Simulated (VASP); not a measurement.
# Si (P2_1/m) in VASP: notebook, part 2 of 2

VASP 6.6.1. Earlier steps stand in the parts before.

**3. Single point, r2SCAN**

The input, POSCAR:

```
Si
1.0
    2.4440000000      0.0000000000      0.0000000000
   -1.2220000000      2.1165660000      0.0000000000
    0.0000000000      0.0000000000      4.1520000000
Si
2
Direct
    0.3435624659      0.6666666667      0.2500000000
    0.6666666667      0.3333333333      0.7500000000
```

The input, INCAR.step1:

```
SYSTEM = Si
PREC = Accurate
ENCUT = 520
ISMEAR = -1
SIGMA = 0.05
LREAL = .FALSE.
LASPH = .TRUE.
NELM = 80
NBANDS = 11
GGA = PE
ALGO = Normal
EDIFF = 1E-4
LWAVE = .TRUE.
LCHARG = .FALSE.
```

The input, INCAR.step2:

```
SYSTEM = Si
PREC = Accurate
ENCUT = 520
EDIFF = 1E-6
ISMEAR = -1
SIGMA = 0.05
LREAL = .FALSE.
LASPH = .TRUE.
NELM = 80
ALGO = Normal
ISIF = 2
LWAVE = .FALSE.
LCHARG = .FALSE.
METAGGA = R2SCAN
LMIXTAU = .TRUE.
NBANDS = 11
ISTART = 1
```

The input, KPOINTS:

```
regular mesh
0
G
  15 15 8
  0 0 0
```

Potentials or basis: VASP PAW PBE potentials, release 64 (Si).

On the command line:

```
cat potpaw_PBE.64/Si/POTCAR > POTCAR
cp INCAR.step1 INCAR
mpirun -np 1 vasp_std > vasp.out
cp INCAR.step2 INCAR
mpirun -np 1 vasp_std > vasp.out
```

OUTCAR:

```text
SYSTEM = Si
   PREC = Accurate
   ENCUT = 520
   EDIFF = 1E-6
   ISMEAR = -1
   LREAL = .FALSE.
   LASPH = .TRUE.
   NELM = 80
   ISIF = 2
   METAGGA = R2SCAN
   ISTART = 1

 ion  position               nearest neighbor table
   1  0.344  0.667  0.250-   2 2.50   2 2.50   2 2.51   2 2.51   2 2.52   2 2.52
   2  0.667  0.333  0.750-   1 2.50   1 2.50   1 2.51   1 2.51   1 2.52   1 2.52

  LATTYP: Found a hexagonal cell.
 ALAT       =     2.4440000000
 C/A-ratio  =     1.6988543372

  Lattice vectors:

 A1 = (   2.4440000000,   0.0000000000,   0.0000000000)
 A2 = (  -1.2220000000,   2.1165660000,   0.0000000000)
 A3 = (   0.0000000000,   0.0000000000,   4.1520000000)

Analysis of symmetry for initial positions (statically):
=====================================================================
 Subroutine PRICEL returns:
 Original cell was already a primitive cell.

 Routine SETGRP: Setting up the symmetry group for a
 hexagonal supercell.

 Subroutine GETGRP returns: Found  4 space group operations
 (whereof  1 operations were pure point group operations)
 out of a pool of 24 trial point group operations.

The static configuration has the point symmetry C_1 .
 The point group associated with its full space group is C_2h.

Analysis of symmetry for dynamics (positions and initial velocities):
=====================================================================
 Subroutine PRICEL returns:
 Original cell was already a primitive cell.

 Routine SETGRP: Setting up the symmetry group for a
 hexagonal supercell.

 Subroutine GETGRP returns: Found  4 space group operations
 (whereof  1 operations were pure point group operations)
 out of a pool of 24 trial point group operations.

The dynamic configuration has the point symmetry C_1 .
 The point group associated with its full space group is C_2h.

 Subroutine INISYM returns: Found  4 space group operations
 (whereof  1 operations are pure point group operations),
 and found     1 'primitive' translations

----------------------------------------------------------------------------------------

                                     Primitive cell

  volume of cell :      21.4778

  direct lattice vectors                    reciprocal lattice vectors
     2.444000000  0.000000000  0.000000000     0.409165303  0.236231707  0.000000000
    -1.222000000  2.116566000  0.000000000     0.000000000  0.472463415  0.000000000
     0.000000000  0.000000000  4.152000000     0.000000000  0.000000000  0.240847784

  length of vectors
     2.444000000  2.443999925  4.152000000     0.472463400  0.472463415  0.240847784

  position of ions in fractional coordinates (direct lattice)
     0.343562466  0.666666667  0.250000000
     0.666666667  0.333333333  0.750000000

  ion indices of the primitive-cell ions
   primitive index   ion index
                 1           1
                 2           2

----------------------------------------------------------------------------------------

 KPOINTS: regular mesh

Automatic generation of k-mesh.
 Grid dimensions read from file:
 generate k-points for:   15   15    8

 Generating k-lattice:

  Cartesian coordinates                     Fractional coordinates (reciprocal lattice)
     0.027277687  0.015748780  0.000000000     0.066666667  0.000000000  0.000000000
     0.000000000  0.031497561  0.000000000     0.000000000  0.066666667  0.000000000
     0.000000000  0.000000000  0.030105973     0.000000000  0.000000000  0.125000000

  Length of vectors
     0.031497560  0.031497561  0.030105973

  Shift w.r.t. Gamma in fractional coordinates (k-lattice)
     0.000000000  0.000000000  0.000000000

 Subroutine IBZKPT returns following result:
 ===========================================

 Found    565 irreducible k-points:

 Following reciprocal coordinates:
            Coordinates               Weight
  0.000000  0.000000  0.000000      1.000000
  0.066667  0.000000  0.000000      2.000000
  0.000000  0.066667  0.000000      2.000000
 -0.066667  0.066667  0.000000      2.000000
  0.133333  0.000000  0.000000      2.000000
  0.000000  0.133333  0.000000      2.000000
[... 16 lines left out ...]
  0.066667  0.066667  0.000000      2.000000
 -0.066667  0.133333  0.000000      2.000000
 [... further k-points ...]
   k-points           NKPTS =    565   k-points in BZ     NKDIM =    565   number of bands    NBANDS=     11
   number of dos      NEDOS =    301   number of ions     NIONS =      2
   total plane-waves  NPLWV =  10368
   dimension x,y,z NGX =    18 NGY =   18 NGZ =   32
   dimension x,y,z NGXF=    36 NGYF=   36 NGZF=   64
   ions per type =               2
   NGX,Y,Z   is equivalent  to a cutoff of  12.24, 12.24, 12.81 a.u.
   NGXF,Y,Z  is equivalent  to a cutoff of  24.49, 24.49, 25.63 a.u.
 SYSTEM =  Si
   PREC   = accura    normal or accurate (medium, high low for compatibility)
   ISTART =      1    job   : 0-new  1-cont  2-samecut
   ICHARG =      0    charge: 1-file 2-atom 10-const
   ISPIN  =      1    spin polarized calculation?
   LNONCOLLINEAR =      F non collinear calculations
   LSORBIT =      F    spin-orbit coupling
   LASPH  =      T    aspherical Exc in radial PAW
   ENCUT  =  520.0 eV  38.22 Ry    6.18 a.u.   4.54  4.54  7.72*2*pi/ulx,y,z
   NELM   =     80;   NELMIN=  2; NELMDL=  0     # of ELM steps
   EDIFF  = 0.1E-05   stopping-criterion for ELM
   LREAL  =      F    real-space projection
   EDIFFG = 0.1E-04   stopping-criterion for IOM
   NSW    =      0    number of steps for IOM
   IBRION =     -1    ionic relax: 0-MD 1-quasi-New 2-CG
   NFREE  =      0    steps in history (QN), initial steepest desc. (CG)
   ISIF   =      2    stress and relaxation
   ISYM   =      2    0-nonsym 1-usesym 2-fastsym
   POTIM  = 0.5000    time-step for ionic-motion
   TEBEG  =    0.0;   TEEND  =   0.0 temperature during run
   PSTRESS=    0.0 pullay stress
   NELECT =       8.0000    total number of electrons
   NUPDOWN=      -1.0000    fix difference up-down
   EMIN   =  10.00;   EMAX   =-10.00  energy-range for DOS
   EFERMI =   0.00;   METHOD = LEGACY
   ISMEAR =    -1;   SIGMA  =   0.05  broadening in eV -4-tet -1-fermi 0-gaus
   EFERMI_NEDOS =   21; number of points for ismear=-14 and -15
   IALGO  =     38    algorithm
   IMIX   =      4    mixing-type and parameters
     AMIX     =   0.40;   BMIX     =  1.00
     AMIX_MAG =   1.60;   BMIX_MAG =  1.00
  volume/ion in A,a.u.               =      10.74        72.47
  Fermi-wavevector in a.u.,A,eV,Ry     =   1.177899  2.225906 18.877348  1.387446
  Thomas-Fermi vector in A             =   2.314237
   LORBIT       =      0    0 simple, 1 ext, 2 COOP (PROOUT), +10 PAW based schemes
   METAGGA = R2SCAN    functional components
   LHFCALC =     F    Hartree Fock is set to
   AEXX    =    0.0000 exact exchange contribution
   IVDW    =     0    specifies the selected vdW correction
   LEPSILON=     F    determine dielectric tensor
   LRPA    =     F    only Hartree local field effects (RPA)
 non-spin polarized calculation
  energy-cutoff  :      520.00
  volume of cell :       21.48
 maximum number of plane-waves:       598
   NGX =  9   NGY =  9   NGZ = 15

 number of electron       8.0000000 magnetization

 Free energy of the ion-electron system (eV)
  ---------------------------------------------------
  ext. energy  EPLUGINS =         0.00000000
  ---------------------------------------------------
  free energy    TOTEN  =       -15.52857485 eV

  energy without entropy =      -15.52416142  energy(sigma->0) =      -15.52636814

 E-fermi :  14.5257     XC(G=0): -13.2882

 val. band max:       14.5247887448   @ k =  -0.4667  -0.1333   0.0000
 cond. band min:      14.5270953438   @ k =   0.2000   0.2000   0.2500
 fundamental gap:      0.0023065990
 Fermi energy:        14.5256693826

 k-point     1 :       0.0000    0.0000    0.0000
  band No.  band energies     occupation
      1      -3.8912      2.00000
      2       4.6914      2.00000
      3       4.9524      2.00000
      4      26.8417      0.00000
      5      26.8820      0.00000
      6      27.1417      0.00000
      7      27.1440      0.00000
      8      27.1545      0.00000
      9      29.5947      0.00000
     10      31.9315      0.00000
     11      33.0646      0.00000
[... 309 lines left out ...]
 k-point    24 :      -0.0667    0.1333    0.0000
  band No.  band energies     occupation
      1      -3.4350      2.00000
      2       5.1211      2.00000
      3       5.3873      2.00000
      4      22.2642      0.00000
      5      22.4754      0.00000
      6      27.3385      0.00000
      7      28.4071      0.00000
      8      28.8308      0.00000
      9      29.1946      0.00000
     10      29.9733      0.00000
     11      30.6477      0.00000

 [... further k-points ...]
[... 5 lines left out ...]
  --------------------------------------------------------------------------------------
  -------------------------------------------------------------------------------------
  Total        5.6945321      5.6941536      5.8046854     -0.0005033      0.0000000      0.0000000
  in kB      424.7938920    424.7656571    433.0109756     -0.0375446      0.0000000      0.0000000
  external PRESSURE =     427.5235082 kB  Pullay stress =       0.0000000 kB

 VOLUME and BASIS-vectors are now :
 -----------------------------------------------------------------------------
  energy-cutoff  :      520.00
  volume of cell :       21.48
      direct lattice vectors                 reciprocal lattice vectors
     2.444000000  0.000000000  0.000000000     0.409165303  0.236231707  0.000000000
    -1.222000000  2.116566000  0.000000000     0.000000000  0.472463415  0.000000000
     0.000000000  0.000000000  4.152000000     0.000000000  0.000000000  0.240847784

 POSITION                                       TOTAL-FORCE (eV/Angst)
 -----------------------------------------------------------------------------------
      0.02500      1.41104      1.03800        -0.028585      0.000776      0.000000
      1.22200      0.70552      3.11400         0.028585     -0.000776      0.000000
 -----------------------------------------------------------------------------------
    total drift:                               -0.000104     -0.000060      0.000000

  FREE ENERGIE OF THE ION-ELECTRON SYSTEM (eV)
  ---------------------------------------------------
  free  energy   TOTEN  =       -15.5285748506 eV

  energy  without entropy=      -15.5241614211  energy(sigma->0) =      -15.52636814
```

OUTCAR.step1:

```text
SYSTEM = Si
   PREC = Accurate
   ENCUT = 520
   ISMEAR = -1
   LREAL = .FALSE.
   LASPH = .TRUE.
[... 560 lines left out ...]
      0.02500      1.41104      1.03800        -0.022196      0.000754      0.000000
      1.22200      0.70552      3.11400         0.022196     -0.000754     -0.000000
 -----------------------------------------------------------------------------------
    total drift:                               -0.000000     -0.000000      0.000000

  FREE ENERGIE OF THE ION-ELECTRON SYSTEM (eV)
  ---------------------------------------------------
  free  energy   TOTEN  =        -9.0035147228 eV

  energy  without entropy=       -8.9987006052  energy(sigma->0) =       -9.00110766
```

OSZICAR.step1:

```text
N       E                     dE             d eps       ncg     rms          rms(c)
DAV:   1     0.705762916185E+01    0.70576E+01   -0.36957E+03 12470   0.633E+02
DAV:   2    -0.869974049114E+01   -0.15757E+02   -0.15091E+02 16270   0.923E+01
DAV:   3    -0.907548115142E+01   -0.37574E+00   -0.37168E+00 15976   0.111E+01
DAV:   4    -0.907640210911E+01   -0.92096E-03   -0.92088E-03 14869   0.701E-01
DAV:   5    -0.907640422844E+01   -0.21193E-05   -0.21200E-05 15578   0.304E-02    0.673E+00
DAV:   6    -0.903105404191E+01    0.45350E-01   -0.63844E-03 13970   0.419E-01    0.377E+00
DAV:   7    -0.900377329391E+01    0.27281E-01   -0.13499E-02 13560   0.617E-01    0.218E-01
DAV:   8    -0.900351828635E+01    0.25501E-03   -0.16664E-04 16048   0.933E-02    0.348E-02
DAV:   9    -0.900351472283E+01    0.35635E-05   -0.56586E-06  8288   0.150E-02
   1 F= -.90035147E+01 E0= -.90011077E+01  d E =-.481412E-02
```

Run time: 2.8 min. Hardware: 1 thread of Intel Xeon Platinum 8488C (Sapphire Rapids), shared host; peak memory 0.21 GiB.

What came out:

```
Free energy            : -15.5286 eV
Pressure               : 42.8 GPa
Largest force          : 0.029 eV/Å
Band gap on the k mesh : none (metal or under the smearing width)
```

Forces on the atoms (eV/Å):
```
Si  -0.029  0.001  0.000
Si   0.029 -0.001  0.000
```

Stress tensor (GPa, compression positive):
```
42.48  0.00  0.00
 0.00 42.48  0.00
 0.00  0.00 43.30
```

Levels at points of the mesh, in eV from the Fermi level:
```
           k point  band 2  band 3  band 4  band 5  band 6  band 7
(0.00, 0.00, 0.00)   -9.83   -9.57   12.32   12.36   12.62   12.62
(0.00, 0.00, 0.50)  -16.20    0.69    0.69   13.70   13.70   13.70
```

Caveat: the pressure on the cell as given is tens of GPa; the PAW data sets were made with another functional, which shifts forces and pressure a little.

**4. Single point, r2SCAN**

Changes to POSCAR since step 3:

```diff
@@ -8,3 +8,3 @@
 Direct
-    0.3435624659      0.6666666667      0.2500000000
+    0.3537915985      0.6666666667      0.2500000000
     0.6666666667      0.3333333333      0.7500000000
```

The input, INCAR.step1:

```
  ALGO = Normal
  EDIFF = 1E-4
  ENCUT = 520
  GGA = PE
  ISMEAR = -1
  LASPH = T
  LCHARG = F
  LREAL = F
  LWAVE = T
  NBANDS = 11
  NELM = 60
  PREC = Accurate
  SIGMA = 0.05
```

The input, INCAR.step2:

```
  ALGO = Normal
  EDIFF = 1E-6
  ENCUT = 520
  ISIF = 2
  ISMEAR = -1
  ISTART = 1
  LASPH = T
  LCHARG = F
  LMIXTAU = T
  LREAL = F
  LWAVE = F
  METAGGA = R2SCAN
  NBANDS = 11
  NELM = 60
  PREC = Accurate
  SIGMA = 0.05
```

The input, KPOINTS:

```
k-points
0
Gamma
  15 15 8
```

On the command line:

```
cat potpaw_PBE.64/Si/POTCAR > POTCAR
cp INCAR.step1 INCAR
mpirun -np 1 vasp_std > vasp.out
cp INCAR.step2 INCAR
mpirun -np 1 vasp_std > vasp.out
```

Run time: 3.2 min. Hardware: 1 thread of Intel Xeon Platinum 8488C (Sapphire Rapids), shared host; peak memory 0.21 GiB.

It converged, with:

- Free energy: -15.5275 eV
- Pressure: 42.8 GPa
- Largest force: 0.057 eV/Å
- Band gap on the k mesh: none (metal or under the smearing width)

Forces on the atoms (eV/Å):
```
Si  -0.057  0.003  0.000
Si   0.057 -0.003  0.000
```

Stress tensor (GPa, compression positive):
```
42.54 -0.01  0.00
-0.01 42.52  0.00
 0.00  0.00 43.42
```

Levels at points of the mesh, in eV from the Fermi level:
```tsv
k point	band 2	band 3	band 4	band 5	band 6	band 7
(0.00, 0.00, 0.00)	-9.83	-9.57	12.24	12.36	12.61	12.64
(0.00, 0.00, 0.50)	-16.20	0.69	0.69	13.70	13.70	13.71
```

Caveat: the pressure on the cell as given is tens of GPa; the PAW data sets were made with another functional, which shifts forces and pressure a little.
